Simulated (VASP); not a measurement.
# PbO (Litharge) (P4/nmm) in VASP: single point with LDA

Aim: the single point of PbO (Litharge) with LDA.

All numbers are computed with VASP 6.6.1; they aren't measurements. Logs are shortened: lines on timing, memory, paths and dates and some standing lists are left out, and cuts for length are marked.

## (1) The cell of the first run

The structure is tetragonal, space group P4/nmm (No. 129). The conventional cell has a = 3.990 Å, b = 3.990 Å, c = 5.010 Å, α = 90.00°, β = 90.00°, γ = 90.00°. Pb (site symmetry 4mm) has 4 O at 2.31 Å within 3.1 Å. O (site symmetry -4m2) has 4 Pb at 2.31 Å and 4 O at 2.82 Å within 3.1 Å.

## (2) Single point, LDA

INCAR reads:

```
PREC = Accurate
ENCUT = 520
EDIFF = 1E-6
ISMEAR = 0
SIGMA = 0.01
LREAL = False
LASPH = True
NELM = 100
ALGO = Normal
ISIF = 2
LWAVE = False
LCHARG = False
GGA = CA
NBANDS = 28
```

KPOINTS reads:

```
Automatic mesh
0
Gamma
  8 8 6
```

POSCAR reads:

```
PbO
1.0
    3.9900000000      0.0000000000      0.0000000000
    0.0000000000      3.9900000000      0.0000000000
    0.0000000000      0.0000000000      5.0100000000
Pb O
2 2
Direct
    0.0000000000      0.5000000000      0.2324226733
    0.5000000000      0.0000000000      0.7675773267
    0.0000000000      0.0000000000      0.0000000000
    0.5000000000      0.5000000000      0.0000000000
```

Potentials or basis: VASP PAW LDA potentials, release 64 (Pb_d, O).

Run with:

```bash
$ cat potpaw_LDA.64/Pb_d/POTCAR potpaw_LDA.64/O/POTCAR > POTCAR
$ mpirun -np 1 vasp_std > vasp.out
```

OUTCAR:

```text
PREC = Accurate
   ENCUT = 520
   EDIFF = 1E-6
   ISMEAR = 0
   LREAL = False
   LASPH = True
   NELM = 100
   ISIF = 2
   GGA = CA

 ion  position               nearest neighbor table
   1  0.000  0.500  0.232-   3 2.31   4 2.31   3 2.31   4 2.31   2 3.66   2 3.66   2 3.66   2 3.66
                             2 3.89   2 3.89   2 3.89   2 3.89
   2  0.500  0.000  0.768-   3 2.31   4 2.31   4 2.31   3 2.31   1 3.66   1 3.66   1 3.66   1 3.66
                             1 3.89   1 3.89   1 3.89   1 3.89
   3  0.000  0.000  0.000-   1 2.31   2 2.31   1 2.31   2 2.31
   4  0.500  0.500  0.000-   1 2.31   2 2.31   2 2.31   1 2.31

  LATTYP: Found a simple tetragonal cell.
 ALAT       =     3.9900000000
 C/A-ratio  =     1.2556390977

  Lattice vectors:

 A1 = (   3.9900000000,   0.0000000000,   0.0000000000)
 A2 = (   0.0000000000,   3.9900000000,   0.0000000000)
 A3 = (   0.0000000000,   0.0000000000,   5.0100000000)

Analysis of symmetry for initial positions (statically):
=====================================================================
 Subroutine PRICEL returns:
 Original cell was already a primitive cell.

 Routine SETGRP: Setting up the symmetry group for a
 simple tetragonal supercell.

 Subroutine GETGRP returns: Found 16 space group operations
 (whereof  8 operations were pure point group operations)
 out of a pool of 16 trial point group operations.

The static configuration has the point symmetry D_2d.
 The point group associated with its full space group is D_4h.

Analysis of symmetry for dynamics (positions and initial velocities):
=====================================================================
 Subroutine PRICEL returns:
 Original cell was already a primitive cell.

 Routine SETGRP: Setting up the symmetry group for a
 simple tetragonal supercell.

 Subroutine GETGRP returns: Found 16 space group operations
 (whereof  8 operations were pure point group operations)
 out of a pool of 16 trial point group operations.

The dynamic configuration has the point symmetry D_2d.
 The point group associated with its full space group is D_4h.

 Subroutine INISYM returns: Found 16 space group operations
 (whereof  8 operations are pure point group operations),
 and found     1 'primitive' translations

----------------------------------------------------------------------------------------

                                     Primitive cell

  volume of cell :      79.7597

  direct lattice vectors                    reciprocal lattice vectors
     3.990000000  0.000000000  0.000000000     0.250626566  0.000000000  0.000000000
     0.000000000  3.990000000  0.000000000     0.000000000  0.250626566  0.000000000
     0.000000000  0.000000000  5.010000000     0.000000000  0.000000000  0.199600798

  length of vectors
     3.990000000  3.990000000  5.010000000     0.250626566  0.250626566  0.199600798

  position of ions in fractional coordinates (direct lattice)
     0.000000000  0.500000000  0.232422673
     0.500000000  0.000000000  0.767577327
     0.000000000  0.000000000  0.000000000
     0.500000000  0.500000000  0.000000000

  ion indices of the primitive-cell ions
   primitive index   ion index
                 1           1
                 2           2
                 3           3
                 4           4

----------------------------------------------------------------------------------------

 KPOINTS: Automatic mesh

Automatic generation of k-mesh.
 Grid dimensions read from file:
 generate k-points for:    8    8    6

 Generating k-lattice:

  Cartesian coordinates                     Fractional coordinates (reciprocal lattice)
     0.031328321  0.000000000  0.000000000     0.125000000  0.000000000  0.000000000
     0.000000000  0.031328321  0.000000000     0.000000000  0.125000000  0.000000000
     0.000000000  0.000000000  0.033266800     0.000000000  0.000000000  0.166666667

  Length of vectors
     0.031328321  0.031328321  0.033266800

  Shift w.r.t. Gamma in fractional coordinates (k-lattice)
     0.000000000  0.000000000  0.000000000

 Subroutine IBZKPT returns following result:
 ===========================================

 Found     60 irreducible k-points:

 Following reciprocal coordinates:
            Coordinates               Weight
  0.000000  0.000000  0.000000      1.000000
  0.125000  0.000000  0.000000      4.000000
  0.250000  0.000000  0.000000      4.000000
  0.375000  0.000000  0.000000      4.000000
  0.500000  0.000000  0.000000      2.000000
  0.125000  0.125000  0.000000      4.000000
[... 16 lines left out ...]
  0.375000  0.125000  0.166667     16.000000
  0.500000  0.125000  0.166667      8.000000
 [... further k-points ...]
   k-points           NKPTS =     60   k-points in BZ     NKDIM =     60   number of bands    NBANDS=     28
   number of dos      NEDOS =    301   number of ions     NIONS =      4
   total plane-waves  NPLWV =  36000
   dimension x,y,z NGX =    30 NGY =   30 NGZ =   40
   dimension x,y,z NGXF=    60 NGYF=   60 NGZF=   80
   ions per type =               2   2
   NGX,Y,Z   is equivalent  to a cutoff of  12.50, 12.50, 13.27 a.u.
   NGXF,Y,Z  is equivalent  to a cutoff of  25.00, 25.00, 26.55 a.u.
 SYSTEM =  unknown system
   PREC   = accura    normal or accurate (medium, high low for compatibility)
   ISTART =      0    job   : 0-new  1-cont  2-samecut
   ICHARG =      2    charge: 1-file 2-atom 10-const
   ISPIN  =      1    spin polarized calculation?
   LNONCOLLINEAR =      F non collinear calculations
   LSORBIT =      F    spin-orbit coupling
   LASPH  =      T    aspherical Exc in radial PAW
   ENCUT  =  520.0 eV  38.22 Ry    6.18 a.u.   7.42  7.42  9.32*2*pi/ulx,y,z
   NELM   =    100;   NELMIN=  2; NELMDL= -5     # of ELM steps
   EDIFF  = 0.1E-05   stopping-criterion for ELM
   LREAL  =      F    real-space projection
   EDIFFG = 0.1E-04   stopping-criterion for IOM
   NSW    =      0    number of steps for IOM
   IBRION =     -1    ionic relax: 0-MD 1-quasi-New 2-CG
   NFREE  =      0    steps in history (QN), initial steepest desc. (CG)
   ISIF   =      2    stress and relaxation
   ISYM   =      2    0-nonsym 1-usesym 2-fastsym
   POTIM  = 0.5000    time-step for ionic-motion
   TEBEG  =    0.0;   TEEND  =   0.0 temperature during run
   PSTRESS=    0.0 pullay stress
   NELECT =      40.0000    total number of electrons
   NUPDOWN=      -1.0000    fix difference up-down
   EMIN   =  10.00;   EMAX   =-10.00  energy-range for DOS
   EFERMI =   0.00;   METHOD = LEGACY
   ISMEAR =     0;   SIGMA  =   0.01  broadening in eV -4-tet -1-fermi 0-gaus
   EFERMI_NEDOS =   21; number of points for ismear=-14 and -15
   IALGO  =     38    algorithm
   IMIX   =      4    mixing-type and parameters
     AMIX     =   0.40;   BMIX     =  1.00
     AMIX_MAG =   1.60;   BMIX_MAG =  1.00
  volume/ion in A,a.u.               =      19.94       134.56
  Fermi-wavevector in a.u.,A,eV,Ry     =   1.300670  2.457909 23.017539  1.691741
  Thomas-Fermi vector in A             =   2.431853
   LORBIT       =      0    0 simple, 1 ext, 2 COOP (PROOUT), +10 PAW based schemes
   GGA     = CA    functional components
   LHFCALC =     F    Hartree Fock is set to
   AEXX    =    0.0000 exact exchange contribution
   IVDW    =     0    specifies the selected vdW correction
   LEPSILON=     F    determine dielectric tensor
   LRPA    =     F    only Hartree local field effects (RPA)
 non-spin polarized calculation
 Gauss-broadening in eV      SIGMA  =   0.01
  energy-cutoff  :      520.00
  volume of cell :       79.76
 maximum number of plane-waves:      2186
 NGX is ok and might be reduce to    30
   NGX = 15   NGY = 15   NGZ = 19

 number of electron      39.9999993 magnetization

 Free energy of the ion-electron system (eV)
  ---------------------------------------------------
  ext. energy  EPLUGINS =         0.00000000
  ---------------------------------------------------
  free energy    TOTEN  =       -24.38847192 eV

  energy without entropy =      -24.38847192  energy(sigma->0) =      -24.38847192

 E-fermi :   4.8515     XC(G=0): -10.2650

 val. band max:        4.7783557556   @ k =   0.1250   0.0000   0.0000
 cond. band min:       6.0440526511   @ k =   0.5000   0.5000   0.0000
 fundamental gap:      1.2656968955
 Fermi energy:         4.8514723643

 k-point     1 :       0.0000    0.0000    0.0000
  band No.  band energies     occupation
      1     -13.4318      2.00000
      2     -12.9298      2.00000
      3     -11.1576      2.00000
      4     -11.1576      2.00000
      5     -11.0870      2.00000
      6     -11.0654      2.00000
[... 20 lines left out ...]
     27      12.3162      0.00000
     28      12.8349      0.00000

 k-point     2 :       0.1250    0.0000    0.0000
  band No.  band energies     occupation
      1     -13.3975      2.00000
      2     -12.9380      2.00000
      3     -11.1502      2.00000
      4     -11.1467      2.00000
      5     -11.0753      2.00000
      6     -11.0563      2.00000
[... 20 lines left out ...]
     27      12.5368      0.00000
     28      13.8315      0.00000

 k-point     3 :       0.2500    0.0000    0.0000
  band No.  band energies     occupation
      1     -13.3093      2.00000
      2     -12.9664      2.00000
      3     -11.1297      2.00000
      4     -11.1168      2.00000
      5     -11.0411      2.00000
      6     -11.0309      2.00000
[... 20 lines left out ...]
     27      12.8048      0.00000
     28      15.5833      0.00000

 k-point     4 :       0.3750    0.0000    0.0000
  band No.  band energies     occupation
      1     -13.2006      2.00000
      2     -13.0202      2.00000
      3     -11.1001      2.00000
      4     -11.0786      2.00000
      5     -11.0353      2.00000
      6     -11.0230      2.00000
[... 20 lines left out ...]
     27      13.2254      0.00000
     28      15.0783      0.00000

 k-point     5 :       0.5000    0.0000    0.0000
  band No.  band energies     occupation
      1     -13.0998      2.00000
      2     -13.0998      2.00000
      3     -11.0671      2.00000
      4     -11.0671      2.00000
      5     -11.0440      2.00000
      6     -11.0440      2.00000
[... 20 lines left out ...]
     27      13.9443      0.00000
     28      13.9443      0.00000

 k-point     6 :       0.1250    0.1250    0.0000
  band No.  band energies     occupation
      1     -13.3657      2.00000
      2     -12.9454      2.00000
      3     -11.1520      2.00000
      4     -11.1256      2.00000
      5     -11.0647      2.00000
      6     -11.0504      2.00000
[... 463 lines left out ...]
      5     -11.0564      2.00000
      6     -11.0561      2.00000
[... 20 lines left out ...]
     27      13.1149      0.00000
     28      14.3190      0.00000

 k-point    22 :       0.2500    0.1250    0.1667
  band No.  band energies     occupation
      1     -13.2834      2.00000
      2     -12.9701      2.00000
      3     -11.1257      2.00000
      4     -11.0946      2.00000
      5     -11.0367      2.00000
      6     -11.0273      2.00000
[... 20 lines left out ...]
     27      13.6918      0.00000
     28      15.0595      0.00000

 k-point    23 :       0.3750    0.1250    0.1667
  band No.  band energies     occupation
      1     -13.1863      2.00000
      2     -13.0213      2.00000
      3     -11.1020      2.00000
      4     -11.0666      2.00000
      5     -11.0407      2.00000
      6     -11.0094      2.00000
[... 20 lines left out ...]
     27      13.9180      0.00000
     28      14.4127      0.00000

 k-point    24 :       0.5000    0.1250    0.1667
  band No.  band energies     occupation
      1     -13.0952      2.00000
      2     -13.0952      2.00000
      3     -11.0767      2.00000
      4     -11.0767      2.00000
      5     -11.0281      2.00000
      6     -11.0281      2.00000
[... 20 lines left out ...]
     27      14.1113      0.00000
     28      14.1113      0.00000

 [... further k-points ...]
[... 5 lines left out ...]
  --------------------------------------------------------------------------------------
  -------------------------------------------------------------------------------------
  Total       -0.8843444     -0.8843444     -0.3082805      0.0000000      0.0000000      0.0000000
  in kB      -17.7643171    -17.7643171     -6.1926007      0.0000000      0.0000000      0.0000000
  external PRESSURE =     -13.9070783 kB  Pullay stress =       0.0000000 kB

 VOLUME and BASIS-vectors are now :
 -----------------------------------------------------------------------------
  energy-cutoff  :      520.00
  volume of cell :       79.76
      direct lattice vectors                 reciprocal lattice vectors
     3.990000000  0.000000000  0.000000000     0.250626566  0.000000000  0.000000000
     0.000000000  3.990000000  0.000000000     0.000000000  0.250626566  0.000000000
     0.000000000  0.000000000  5.010000000     0.000000000  0.000000000  0.199600798

 POSITION                                       TOTAL-FORCE (eV/Angst)
 -----------------------------------------------------------------------------------
      0.00000      1.99500      1.16444         0.000000     -0.000000      0.076119
      1.99500      0.00000      3.84556        -0.000000     -0.000000     -0.076119
      0.00000      0.00000      0.00000        -0.000000     -0.000000      0.000000
      1.99500      1.99500      0.00000        -0.000000      0.000000      0.000000
 -----------------------------------------------------------------------------------
    total drift:                                0.000000      0.000000     -0.000000

  FREE ENERGIE OF THE ION-ELECTRON SYSTEM (eV)
  ---------------------------------------------------
  free  energy   TOTEN  =       -24.3884719240 eV

  energy  without entropy=      -24.3884719240  energy(sigma->0) =      -24.38847192
```

Wall time 3.1 min (1 thread of AMD EPYC 7R43 (Zen 3), shared host); peak memory 0.19 GiB.

What came out:

| Property | Result |
| --- | --- |
| Free energy | -24.3885 eV |
| Pressure | -1.4 GPa |
| Largest force | 0.076 eV/Å |
| Band gap on the k mesh | 1.27 eV, indirect (least direct gap 2.17 eV) |

Forces on the atoms (eV/Å):
```
Pb   0.000  0.000  0.076
Pb   0.000  0.000 -0.076
O    0.000  0.000  0.000
O    0.000  0.000  0.000
```

Caveat: spin-orbit coupling is left out, which moves the levels of the heavy elements.
